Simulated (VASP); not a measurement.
# Si (P1) in VASP: single point with r2SCAN

Aim: the single point of Si with r2SCAN.

Everything below comes from runs of VASP 6.6.1. Logs are shortened: lines on timing, memory, paths and dates and some standing lists are left out, and cuts for length are marked.

## 1. The cell of the first run

The typed cell holds 8 atoms: a = 5.431 Å, b = 5.431 Å, c = 5.431 Å, α = 90.00°, β = 90.00°, γ = 90.00°.

## 2. Single point, r2SCAN (atoms moved at random)

Input file POSCAR:

```
Si
1.0
    5.4309400000      0.0000000000      0.0000000000
    0.0000000000     -5.4309400000      0.0000000000
    0.0000000000      0.0000000000     -5.4309400000
Si
8
Direct
    0.5067002191     -0.0371847973      0.0190684858
    0.0011464507      0.4835862168     -0.0026005003
    0.0050040264     -0.0042485798      0.4784795142
    0.5065406942      0.5096579324      0.4969978067
    0.7302916273      0.7621916231      0.7366298736
    0.2682910016      0.2632832048      0.7651549052
    0.2472380973      0.7622448444      0.2390227692
    0.7347878834      0.2604695556      0.2672471456
```

Input file INCAR.step1:

```
SYSTEM = Si
ALGO = Normal
EDIFF = 1E-4
ENCUT = 520
GGA = PE
ISMEAR = 0
LASPH = .True.
LCHARG = .False.
LREAL = .False.
LWAVE = .True.
NBANDS = 26
NELM = 100
PREC = Accurate
SIGMA = 0.05
```

Input file INCAR.step2:

```
SYSTEM = Si
ALGO = Normal
EDIFF = 1E-7
ENCUT = 520
ISIF = 2
ISMEAR = 0
ISTART = 1
LASPH = .True.
LCHARG = .False.
LMIXTAU = .True.
LREAL = .False.
LWAVE = .False.
METAGGA = R2SCAN
NBANDS = 26
NELM = 100
PREC = Accurate
SIGMA = 0.05
```

Input file KPOINTS:

```
k-points
0
Gamma
  6 6 6
  0 0 0
```

Potentials or basis: VASP PAW PBE potentials, release 64 (Si).

The run is started by

```console
$ cat potpaw_PBE.64/Si/POTCAR > POTCAR
$ cp INCAR.step1 INCAR
$ mpirun -np 1 vasp_std > vasp.out
$ cp INCAR.step2 INCAR
$ mpirun -np 1 vasp_std > vasp.out
```

OUTCAR:

```text
SYSTEM = Si
   EDIFF = 1E-7
   ENCUT = 520
   ISIF = 2
   ISMEAR = 0
   ISTART = 1
   LASPH = .True.
   LREAL = .False.
   METAGGA = R2SCAN
   NELM = 100
   PREC = Accurate

 ion  position               nearest neighbor table
   1  0.507  0.963  0.019-   7 2.14   5 2.24   8 2.44   6 2.50
   2  0.001  0.484  0.997-   6 2.26   8 2.39   7 2.41   5 2.54
   3  0.005  0.996  0.478-   7 2.24   8 2.35   5 2.41   6 2.57
   4  0.507  0.510  0.497-   8 2.22   5 2.25   6 2.36   7 2.41
   5  0.730  0.762  0.737-   1 2.24   4 2.25   3 2.41   2 2.54
   6  0.268  0.263  0.765-   2 2.26   4 2.36   1 2.50   3 2.57
   7  0.247  0.762  0.239-   1 2.14   3 2.24   2 2.41   4 2.41
   8  0.735  0.260  0.267-   4 2.22   3 2.35   2 2.39   1 2.44

  LATTYP: Found a simple cubic cell.
 ALAT       =     5.4309400000

  Lattice vectors:

 A1 = (   5.4309400000,   0.0000000000,   0.0000000000)
 A2 = (   0.0000000000,  -5.4309400000,   0.0000000000)
 A3 = (   0.0000000000,   0.0000000000,  -5.4309400000)

Analysis of symmetry for initial positions (statically):
=====================================================================
 Subroutine PRICEL returns:
 Original cell was already a primitive cell.

 Routine SETGRP: Setting up the symmetry group for a
 simple cubic supercell.

 Subroutine GETGRP returns: Found  1 space group operations
 (whereof  1 operations were pure point group operations)
 out of a pool of 48 trial point group operations.

The static configuration has the point symmetry C_1 .

Analysis of symmetry for dynamics (positions and initial velocities):
=====================================================================
 Subroutine PRICEL returns:
 Original cell was already a primitive cell.

 Routine SETGRP: Setting up the symmetry group for a
 simple cubic supercell.

 Subroutine GETGRP returns: Found  1 space group operations
 (whereof  1 operations were pure point group operations)
 out of a pool of 48 trial point group operations.

The dynamic configuration has the point symmetry C_1 .

 Subroutine INISYM returns: Found  1 space group operations
 (whereof  1 operations are pure point group operations),
 and found     1 'primitive' translations

----------------------------------------------------------------------------------------

                                     Primitive cell

  volume of cell :     160.1862

  direct lattice vectors                    reciprocal lattice vectors
     5.430940000  0.000000000  0.000000000     0.184130187  0.000000000  0.000000000
[... 99 lines left out ...]
   LREAL  =      F    real-space projection
   EDIFFG = 0.1E-05   stopping-criterion for IOM
   NSW    =      0    number of steps for IOM
   IBRION =     -1    ionic relax: 0-MD 1-quasi-New 2-CG
   NFREE  =      0    steps in history (QN), initial steepest desc. (CG)
   ISIF   =      2    stress and relaxation
   ISYM   =      2    0-nonsym 1-usesym 2-fastsym
   POTIM  = 0.5000    time-step for ionic-motion
   TEBEG  =    0.0;   TEEND  =   0.0 temperature during run
   PSTRESS=    0.0 pullay stress
   NELECT =      32.0000    total number of electrons
   NUPDOWN=      -1.0000    fix difference up-down
   EMIN   =  10.00;   EMAX   =-10.00  energy-range for DOS
   EFERMI =   0.00;   METHOD = LEGACY
   ISMEAR =     0;   SIGMA  =   0.05  broadening in eV -4-tet -1-fermi 0-gaus
   EFERMI_NEDOS =   21; number of points for ismear=-14 and -15
   IALGO  =     38    algorithm
   IMIX   =      4    mixing-type and parameters
     AMIX     =   0.40;   BMIX     =  1.00
     AMIX_MAG =   1.60;   BMIX_MAG =  1.00
  volume/ion in A,a.u.               =      20.02       135.12
  Fermi-wavevector in a.u.,A,eV,Ry     =   0.957010  1.808487 12.461143  0.915868
  Thomas-Fermi vector in A             =   2.085990
   LORBIT       =      0    0 simple, 1 ext, 2 COOP (PROOUT), +10 PAW based schemes
   METAGGA = R2SCAN    functional components
   LHFCALC =     F    Hartree Fock is set to
   AEXX    =    0.0000 exact exchange contribution
   IVDW    =     0    specifies the selected vdW correction
   LEPSILON=     F    determine dielectric tensor
   LRPA    =     F    only Hartree local field effects (RPA)
 non-spin polarized calculation
 Gauss-broadening in eV      SIGMA  =   0.05
  energy-cutoff  :      520.00
  volume of cell :      160.19
 maximum number of plane-waves:      4337
   NGX = 21   NGY = 21   NGZ = 21

 number of electron      32.0000000 magnetization

 Free energy of the ion-electron system (eV)
  ---------------------------------------------------
  ext. energy  EPLUGINS =         0.00000000
  ---------------------------------------------------
  free energy    TOTEN  =       -68.95699786 eV

  energy without entropy =      -68.95656318  energy(sigma->0) =      -68.95678052

 E-fermi :   6.2393     XC(G=0):  -9.8618

 val. band max:        6.2130913457   @ k =  -0.1667   0.0000   0.1667
 cond. band min:       6.2697170461   @ k =   0.0000   0.0000   0.0000
 fundamental gap:      0.0566257004
 Fermi energy:         6.2393278716

 k-point     1 :       0.0000    0.0000    0.0000
  band No.  band energies     occupation
      1      -6.8808      2.00000
      2      -3.0971      2.00000
      3      -2.7648      2.00000
      4      -2.5953      2.00000
      5      -2.3139      2.00000
      6      -2.2481      2.00000
[... 685 lines left out ...]
     25      10.3177      0.00000
     26      10.9065      0.00000

 [... further k-points ...]
[... 5 lines left out ...]
  --------------------------------------------------------------------------------------
  -------------------------------------------------------------------------------------
  Total        2.6083273      1.4161344      2.2079131      0.3776464      2.2263291      5.1440589
  in kB       26.0884124     14.1641343     22.0834816      3.7772077     22.2676781     51.4507252
  external PRESSURE =      20.7786761 kB  Pullay stress =       0.0000000 kB

 VOLUME and BASIS-vectors are now :
 -----------------------------------------------------------------------------
  energy-cutoff  :      520.00
  volume of cell :      160.19
      direct lattice vectors                 reciprocal lattice vectors
     5.430940000  0.000000000  0.000000000     0.184130187  0.000000000  0.000000000
     0.000000000 -5.430940000  0.000000000     0.000000000 -0.184130187  0.000000000
     0.000000000  0.000000000 -5.430940000     0.000000000  0.000000000 -0.184130187

 POSITION                                       TOTAL-FORCE (eV/Angst)
 -----------------------------------------------------------------------------------
      2.75186     -5.22899     -0.10356         0.639208     -3.628965      1.185494
      0.00623     -2.62633     -5.41682        -1.081026     -1.372135     -0.093902
      0.02718     -5.40787     -2.59859        -0.431748     -1.590263     -2.084761
      2.75099     -2.76792     -2.69917        -1.822469     -0.338143     -0.433884
      3.96617     -4.13942     -4.00059         2.598573      0.771418     -0.241560
      1.45707     -1.42988     -4.15551        -0.060967      1.911021      0.885837
      1.34274     -4.13971     -1.29812        -1.183875      2.756634     -0.788412
      3.99059     -1.41459     -1.45140         1.342304      1.490434      1.571189
 -----------------------------------------------------------------------------------
    total drift:                               -0.000113      0.000212      0.000139

  FREE ENERGIE OF THE ION-ELECTRON SYSTEM (eV)
  ---------------------------------------------------
  free  energy   TOTEN  =       -68.9569978587 eV

  energy  without entropy=      -68.9565631795  energy(sigma->0) =      -68.95678052
```

OUTCAR.step1:

```text
SYSTEM = Si
   EDIFF = 1E-4
   ENCUT = 520
   GGA = PE
   ISMEAR = 0
   LASPH = .True.
   LREAL = .False.
   NELM = 100
[... 938 lines left out ...]
      1.45707     -1.42988     -4.15551        -0.003613      1.843927      0.845999
      1.34274     -4.13971     -1.29812        -1.168181      2.674801     -0.759845
      3.99059     -1.41459     -1.45140         1.247303      1.410040      1.521894
 -----------------------------------------------------------------------------------
    total drift:                                0.000116     -0.000014      0.000011

  FREE ENERGIE OF THE ION-ELECTRON SYSTEM (eV)
  ---------------------------------------------------
  free  energy   TOTEN  =       -42.1898791602 eV

  energy  without entropy=      -42.1893206677  energy(sigma->0) =      -42.18959991
```

OSZICAR.step1:

```text
N       E                     dE             d eps       ncg     rms          rms(c)
DAV:   1     0.697257054264E+02    0.69726E+02   -0.12124E+04  5824   0.102E+03
DAV:   2    -0.375691552619E+02   -0.10729E+03   -0.99144E+02  7484   0.151E+02
DAV:   3    -0.428767418041E+02   -0.53076E+01   -0.52053E+01  7648   0.307E+01
DAV:   4    -0.429667813025E+02   -0.90039E-01   -0.89824E-01  7258   0.509E+00
DAV:   5    -0.429687100044E+02   -0.19287E-02   -0.19275E-02  7592   0.707E-01    0.995E+00
DAV:   6    -0.424170672667E+02    0.55164E+00   -0.29737E-01  6780   0.223E+00    0.605E+00
DAV:   7    -0.421858146940E+02    0.23125E+00   -0.58960E-01  6850   0.311E+00    0.475E-01
DAV:   8    -0.421883026630E+02   -0.24880E-02   -0.46717E-02  6804   0.104E+00    0.303E-01
DAV:   9    -0.421895719250E+02   -0.12693E-02   -0.30828E-03  7590   0.272E-01    0.126E-01
DAV:  10    -0.421897678828E+02   -0.19596E-03   -0.45252E-04  6600   0.929E-02    0.549E-02
DAV:  11    -0.421898728666E+02   -0.10498E-03   -0.12098E-04  4586   0.568E-02    0.139E-02
DAV:  12    -0.421898791602E+02   -0.62936E-05   -0.14845E-05  3478   0.196E-02
   1 F= -.42189879E+02 E0= -.42189600E+02  d E =-.558493E-03
```

It took 15 min on 1 thread of AMD EPYC 9R45 (Zen 5), shared host; peak memory 0.43 GiB.

What came out:

```
Free energy            : -68.9570 eV
Pressure               : 2.1 GPa
Largest force          : 3.871 eV/Å
Band gap on the k mesh : 0.06 eV (least direct gap 0.13 eV)
```

Forces in eV/Å, atoms in the order of the input:
```
Si   0.639 -3.629  1.185
Si  -1.081 -1.372 -0.094
Si  -0.432 -1.590 -2.085
Si  -1.822 -0.338 -0.434
Si   2.599  0.771 -0.242
Si  -0.061  1.911  0.886
Si  -1.184  2.757 -0.788
Si   1.342  1.490  1.571
```

Stress tensor (GPa, compression positive):
```
2.61 0.38 5.15
0.38 1.42 2.23
5.15 2.23 2.21
```

Caveat: the cell differs from its parent crystal (atoms moved at random); the PAW data sets were made with another functional, which shifts forces and pressure a little.
